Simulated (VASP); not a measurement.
# ZnAg (P1) in VASP: a series of runs

The runs below take ZnAg through single point, with PBEsol.

All numbers are computed with VASP 6.6.1; they aren't measurements. Logs are shortened: lines on timing, memory, paths and dates and some standing lists are left out, and cuts for length are marked.

## Step 1: Starting point

The typed cell holds 2 atoms: a = 2.772 Å, b = 2.794 Å, c = 4.532 Å, α = 89.05°, β = 90.11°, γ = 112.02°.

The cell comes from a database or a generator and needn't be the stable form of this composition.

## Step 2: Single point, PBEsol

File INCAR:

```
ALGO = Normal
EDIFF = 1E-7
ENCUT = 520
GGA = PS
ISIF = 2
ISMEAR = -1
LASPH = True
LCHARG = False
LREAL = False
LWAVE = False
NBANDS = 18
NELM = 60
PREC = Accurate
SIGMA = 0.1
```

File KPOINTS:

```
k-points
0
Gamma
  6 6 3
```

File POSCAR:

```
ZnAg
1.0
    2.7724450000      0.0000000000      0.0000000000
   -1.0477291389      2.5900769264      0.0000000000
   -0.0089866618      0.0774283611      4.5314846389
Zn Ag
1 1
Direct
    0.4958000000      0.5101700000      0.5137500000
    0.9786600000      0.0017700000      0.0080600000
```

Potentials or basis: VASP PAW PBE potentials, release 64 (Zn, Ag).

Command:

```bash
$ cat potpaw_PBE.64/Zn/POTCAR potpaw_PBE.64/Ag/POTCAR > POTCAR
$ mpirun -np 1 vasp_std > vasp.out
```

OUTCAR:

```text
EDIFF = 1E-7
   ENCUT = 520
   GGA = PS
   ISIF = 2
   ISMEAR = -1
   LASPH = True
   LREAL = False
   NELM = 60
   PREC = Accurate

 ion  position               nearest neighbor table
   1  0.496  0.510  0.514-   2 2.72   2 2.73   2 2.73   2 2.81   2 3.18   2 3.25   2 3.25   2 3.26

   2  0.979  0.002  0.008-   1 2.72   1 2.73   1 2.73   1 2.81   1 3.18   1 3.25   1 3.25   1 3.26

  LATTYP: Found a triclinic cell.
 ALAT       =     2.7939640000
 B/A-ratio  =     0.9922980396
 C/A-ratio  =     1.6221236208
 COS(alpha) =     0.0019828673
 COS(beta)  =     0.0165810898
 COS(gamma) =     0.3749973654

  Lattice vectors:

 A1 = (  -1.0477291389,   2.5900769264,   0.0000000000)
 A2 = (  -2.7724450000,   0.0000000000,   0.0000000000)
 A3 = (  -0.0089866618,   0.0774283611,   4.5314846389)

Analysis of symmetry for initial positions (statically):
=====================================================================
 Subroutine PRICEL returns:
 Original cell was already a primitive cell.

 Routine SETGRP: Setting up the symmetry group for a
 triclinic supercell.

 Subroutine GETGRP returns: Found  1 space group operations
 (whereof  1 operations were pure point group operations)
 out of a pool of  2 trial point group operations.

The static configuration has the point symmetry C_1 .

Analysis of symmetry for dynamics (positions and initial velocities):
=====================================================================
 Subroutine PRICEL returns:
 Original cell was already a primitive cell.

 Routine SETGRP: Setting up the symmetry group for a
 triclinic supercell.

 Subroutine GETGRP returns: Found  1 space group operations
 (whereof  1 operations were pure point group operations)
 out of a pool of  2 trial point group operations.

The dynamic configuration has the point symmetry C_1 .

 Subroutine INISYM returns: Found  1 space group operations
 (whereof  1 operations are pure point group operations),
 and found     1 'primitive' translations

----------------------------------------------------------------------------------------

                                     Primitive cell

  volume of cell :      32.5399

  direct lattice vectors                    reciprocal lattice vectors
     2.772445000  0.000000000  0.000000000     0.360692457  0.145906090 -0.001777750
    -1.047729139  2.590076926  0.000000000     0.000000000  0.386088919 -0.006597006
    -0.008986662  0.077428361  4.531484639     0.000000000  0.000000000  0.220678228

  length of vectors
     2.772445000  2.793964000  4.532155000     0.389089702  0.386145275  0.220678228

  position of ions in fractional coordinates (direct lattice)
     0.495800000  0.510170000  0.513750000
     0.978660000  0.001770000  0.008060000

  ion indices of the primitive-cell ions
   primitive index   ion index
                 1           1
                 2           2

----------------------------------------------------------------------------------------

 KPOINTS: k-points

Automatic generation of k-mesh.
 Grid dimensions read from file:
 generate k-points for:    6    6    3

 Generating k-lattice:

  Cartesian coordinates                     Fractional coordinates (reciprocal lattice)
     0.060115410  0.024317682 -0.000296292     0.166666667 -0.000000000 -0.000000000
     0.000000000  0.064348153 -0.001099501     0.000000000  0.166666667  0.000000000
     0.000000000  0.000000000  0.073559409     0.000000000  0.000000000  0.333333333

  Length of vectors
     0.064848284  0.064357546  0.073559409

  Shift w.r.t. Gamma in fractional coordinates (k-lattice)
     0.000000000  0.000000000  0.000000000

 Subroutine IBZKPT returns following result:
 ===========================================

 Found     56 irreducible k-points:

 Following reciprocal coordinates:
            Coordinates               Weight
  0.000000  0.000000  0.000000      1.000000
  0.166667 -0.000000  0.000000      2.000000
  0.333333 -0.000000  0.000000      2.000000
  0.500000  0.000000  0.000000      1.000000
  0.000000  0.166667  0.000000      2.000000
  0.166667  0.166667  0.000000      2.000000
[... 16 lines left out ...]
  0.333333 -0.000000  0.333333      2.000000
  0.500000  0.000000  0.333333      2.000000
 [... further k-points ...]
   k-points           NKPTS =     56   k-points in BZ     NKDIM =     56   number of bands    NBANDS=     18
   number of dos      NEDOS =    301   number of ions     NIONS =      2
   total plane-waves  NPLWV =  20736
   dimension x,y,z NGX =    24 NGY =   24 NGZ =   36
   dimension x,y,z NGXF=    48 NGYF=   48 NGZF=   72
   ions per type =               1   1
   NGX,Y,Z   is equivalent  to a cutoff of  14.39, 14.28, 13.21 a.u.
   NGXF,Y,Z  is equivalent  to a cutoff of  28.78, 28.56, 26.41 a.u.
 SYSTEM =  unknown system
   PREC   = accura    normal or accurate (medium, high low for compatibility)
   ISTART =      0    job   : 0-new  1-cont  2-samecut
   ICHARG =      2    charge: 1-file 2-atom 10-const
   ISPIN  =      1    spin polarized calculation?
   LNONCOLLINEAR =      F non collinear calculations
   LSORBIT =      F    spin-orbit coupling
   LASPH  =      T    aspherical Exc in radial PAW
   ENCUT  =  520.0 eV  38.22 Ry    6.18 a.u.   5.15  5.19  8.43*2*pi/ulx,y,z
   NELM   =     60;   NELMIN=  2; NELMDL= -5     # of ELM steps
   EDIFF  = 0.1E-06   stopping-criterion for ELM
   LREAL  =      F    real-space projection
   EDIFFG = 0.1E-05   stopping-criterion for IOM
   NSW    =      0    number of steps for IOM
   IBRION =     -1    ionic relax: 0-MD 1-quasi-New 2-CG
   NFREE  =      0    steps in history (QN), initial steepest desc. (CG)
   ISIF   =      2    stress and relaxation
   ISYM   =      2    0-nonsym 1-usesym 2-fastsym
   POTIM  = 0.5000    time-step for ionic-motion
   TEBEG  =    0.0;   TEEND  =   0.0 temperature during run
   PSTRESS=    0.0 pullay stress
   NELECT =      23.0000    total number of electrons
   NUPDOWN=      -1.0000    fix difference up-down
   EMIN   =  10.00;   EMAX   =-10.00  energy-range for DOS
   EFERMI =   0.00;   METHOD = LEGACY
   ISMEAR =    -1;   SIGMA  =   0.10  broadening in eV -4-tet -1-fermi 0-gaus
   EFERMI_NEDOS =   21; number of points for ismear=-14 and -15
   IALGO  =     38    algorithm
   IMIX   =      4    mixing-type and parameters
     AMIX     =   0.40;   BMIX     =  1.00
     AMIX_MAG =   1.60;   BMIX_MAG =  1.00
  volume/ion in A,a.u.               =      16.27       109.80
  Fermi-wavevector in a.u.,A,eV,Ry     =   1.458295  2.755778 28.934483  2.126624
  Thomas-Fermi vector in A             =   2.574996
   LORBIT       =      0    0 simple, 1 ext, 2 COOP (PROOUT), +10 PAW based schemes
   GGA     = PS    functional components
   LHFCALC =     F    Hartree Fock is set to
   AEXX    =    0.0000 exact exchange contribution
   IVDW    =     0    specifies the selected vdW correction
   LEPSILON=     F    determine dielectric tensor
   LRPA    =     F    only Hartree local field effects (RPA)
 non-spin polarized calculation
  energy-cutoff  :      520.00
  volume of cell :       32.54
 maximum number of plane-waves:       890
 NGX is ok and might be reduce to    24
   NGX = 11   NGY = 11   NGZ = 17

 number of electron      23.0000011 magnetization

 Free energy of the ion-electron system (eV)
  ---------------------------------------------------
  ext. energy  EPLUGINS =         0.00000000
  ---------------------------------------------------
  free energy    TOTEN  =        -4.93259093 eV

  energy without entropy =       -4.90236359  energy(sigma->0) =       -4.91747726

 E-fermi :   5.8898     XC(G=0): -12.0403

 val. band max:        5.8208633818   @ k =  -0.3333  -0.1667   0.3333
 cond. band min:       5.9036896215   @ k =   0.1667   0.5000   0.3333
 fundamental gap:      0.0828262397
 Fermi energy:         5.8897581869

 k-point     1 :       0.0000    0.0000    0.0000
  band No.  band energies     occupation
      1      -3.4644      2.00000
      2      -2.0125      2.00000
      3      -1.7994      2.00000
      4      -1.4486      2.00000
      5      -1.4249      2.00000
      6      -1.2099      2.00000
[... 10 lines left out ...]
     17      24.3224      0.00000
     18      24.3864      0.00000

 k-point     2 :       0.1667   -0.0000    0.0000
  band No.  band energies     occupation
      1      -2.8097      2.00000
      2      -1.8713      2.00000
      3      -1.7417      2.00000
      4      -1.4993      2.00000
      5      -1.3894      2.00000
      6      -1.2657      2.00000
[... 10 lines left out ...]
     17      21.9899      0.00000
     18      22.7910      0.00000

 k-point     3 :       0.3333   -0.0000    0.0000
  band No.  band energies     occupation
      1      -1.9848      2.00000
      2      -1.6706      2.00000
      3      -1.5707      2.00000
      4      -1.2970      2.00000
      5      -1.2375      2.00000
      6      -0.9491      2.00000
[... 10 lines left out ...]
     17      17.5122      0.00000
     18      19.5028      0.00000

 k-point     4 :       0.5000    0.0000    0.0000
  band No.  band energies     occupation
      1      -2.0097      2.00000
      2      -1.7627      2.00000
      3      -1.4433      2.00000
      4      -1.2919      2.00000
      5      -1.1273      2.00000
      6      -0.6084      2.00000
[... 375 lines left out ...]
      4      -1.3918      2.00000
      5      -1.3471      2.00000
      6      -1.2832      2.00000
[... 10 lines left out ...]
     17      20.0139      0.00000
     18      21.9283      0.00000

 k-point    23 :       0.3333   -0.0000    0.3333
  band No.  band energies     occupation
      1      -2.0203      2.00000
      2      -1.8838      2.00000
      3      -1.6361      2.00000
      4      -1.3687      2.00000
      5      -1.2271      2.00000
      6      -0.5270      2.00000
[... 10 lines left out ...]
     17      19.7081      0.00000
     18      20.2222      0.00000

 k-point    24 :       0.5000    0.0000    0.3333
  band No.  band energies     occupation
      1      -2.0773      2.00000
      2      -1.9796      2.00000
      3      -1.6823      2.00000
      4      -1.4050      2.00000
      5      -1.1511      2.00000
      6      -0.3945      2.00000
[... 10 lines left out ...]
     17      17.9112      0.00000
     18      18.8351      0.00000

 [... further k-points ...]

------------------------ aborting loop because EDIFF is reached ----------------------------------------

  FORCE on cell =-STRESS in cart. coord.  units (eV):
  Direction    XX          YY          ZZ          XY          YZ          ZX
  --------------------------------------------------------------------------------------
  -------------------------------------------------------------------------------------
  Total       -0.8642235     -1.1720862     -1.1755083     -0.0837436      0.0401726      0.0223986
  in kB      -42.5520531    -57.7103922    -57.8788845     -4.1233131      1.9779918      1.1028481
  external PRESSURE =     -52.7137766 kB  Pullay stress =       0.0000000 kB

 VOLUME and BASIS-vectors are now :
 -----------------------------------------------------------------------------
  energy-cutoff  :      520.00
  volume of cell :       32.54
      direct lattice vectors                 reciprocal lattice vectors
     2.772445000  0.000000000  0.000000000     0.360692457  0.145906090 -0.001777750
    -1.047729139  2.590076926  0.000000000     0.000000000  0.386088919 -0.006597006
    -0.008986662  0.077428361  4.531484639     0.000000000  0.000000000  0.220678228

 POSITION                                       TOTAL-FORCE (eV/Angst)
 -----------------------------------------------------------------------------------
      0.83544      1.36116      2.32805        -0.026389     -0.055356     -0.095875
      2.71135      0.00521      0.03652         0.026389      0.055356      0.095875
 -----------------------------------------------------------------------------------
    total drift:                               -0.000032     -0.000260     -0.000034

  FREE ENERGIE OF THE ION-ELECTRON SYSTEM (eV)
  ---------------------------------------------------
  free  energy   TOTEN  =        -4.9325909252 eV

  energy  without entropy=       -4.9023635864  energy(sigma->0) =       -4.91747726
```

It took 14 s on 1 thread of Intel Xeon Platinum 8488C (Sapphire Rapids), shared host; peak memory 0.17 GiB.

Results:

| Property | Result |
| --- | --- |
| Free energy | -4.9326 eV |
| Pressure | -5.3 GPa |
| Largest force | 0.114 eV/Å |
| Band gap on the k mesh | none (metal or under the smearing width) |

Forces in eV/Å, atoms in the order of the input:
```
Zn  -0.026 -0.055 -0.096
Ag   0.026  0.055  0.096
```

Caveat: the k mesh is coarse (spacing up to 0.46 Å⁻¹), so the values aren't converged; the PAW data sets were made with another functional, which shifts forces and pressure a little.

## Step 3: Single point, PBEsol

File INCAR:

```
SYSTEM = ZnAg
PREC     = Accurate       ! precision mode
ENCUT    = 520            ! plane-wave cutoff, eV
EDIFF    = 1E-6           ! SCF threshold, eV
ISMEAR   = -1             ! smearing method
SIGMA    = 0.1            ! smearing width, eV
LREAL    = .FALSE.        ! projectors in reciprocal space
LASPH    = .TRUE.         ! aspherical terms in the spheres
NELM     = 100            ! most SCF steps
ALGO     = Normal         ! electronic algorithm
ISIF     = 2              ! what is computed and relaxed
LWAVE    = .FALSE.        ! write WAVECAR
LCHARG   = .FALSE.        ! write CHGCAR
GGA      = PS             ! functional
NBANDS   = 18             ! bands
```

File KPOINTS:

```
regular mesh
0
G
  6 6 3
  0 0 0
```

POSCAR is that of step 2.

Potentials or basis: VASP PAW PBE potentials, release 64 (Zn, Ag).

Command:

```bash
$ cat potpaw_PBE.64/Zn/POTCAR potpaw_PBE.64/Ag/POTCAR > POTCAR
$ mpirun -np 1 vasp_std > vasp.out
```

It took 14 s on 1 thread of Intel Xeon Platinum 8488C (Sapphire Rapids), shared host; peak memory 0.17 GiB.

It converged, with:

| Item | Value |
| --- | --- |
| Free energy | -4.9326 eV |
| Pressure | -5.3 GPa |
| Largest force | 0.114 eV/Å |
| Band gap on the k mesh | none (metal or under the smearing width) |

Forces on the atoms (eV/Å):
```
Zn  -0.026 -0.055 -0.096
Ag   0.026  0.055  0.096
```

Stress tensor (GPa, compression positive):
```
-4.25 -0.41  0.11
-0.41 -5.77  0.20
 0.11  0.20 -5.79
```

Levels at points of the mesh, in eV from the Fermi level:
| k point | band 9 | band 10 | band 11 | band 12 | band 13 | band 14 | band 15 | band 16 |
| --- | --- | --- | --- | --- | --- | --- | --- | --- |
| (0.00, 0.00, 0.00) | -4.41 | -4.13 | -3.98 | -1.63 | 1.48 | 12.39 | 13.05 | 16.92 |
| (0.50, 0.00, 0.00) | -4.28 | -3.64 | -2.83 | -0.81 | 5.00 | 5.90 | 6.68 | 7.12 |
| (0.00, 0.50, 0.00) | -4.25 | -3.63 | -2.94 | -0.88 | 4.86 | 5.89 | 6.48 | 7.12 |
| (0.50, 0.50, 0.00) | -4.55 | -3.15 | -1.93 | 0.90 | 4.65 | 5.29 | 5.81 | 9.93 |

Caveat: the k mesh is coarse (spacing up to 0.46 Å⁻¹), so the values aren't converged; the PAW data sets were made with another functional, which shifts forces and pressure a little.
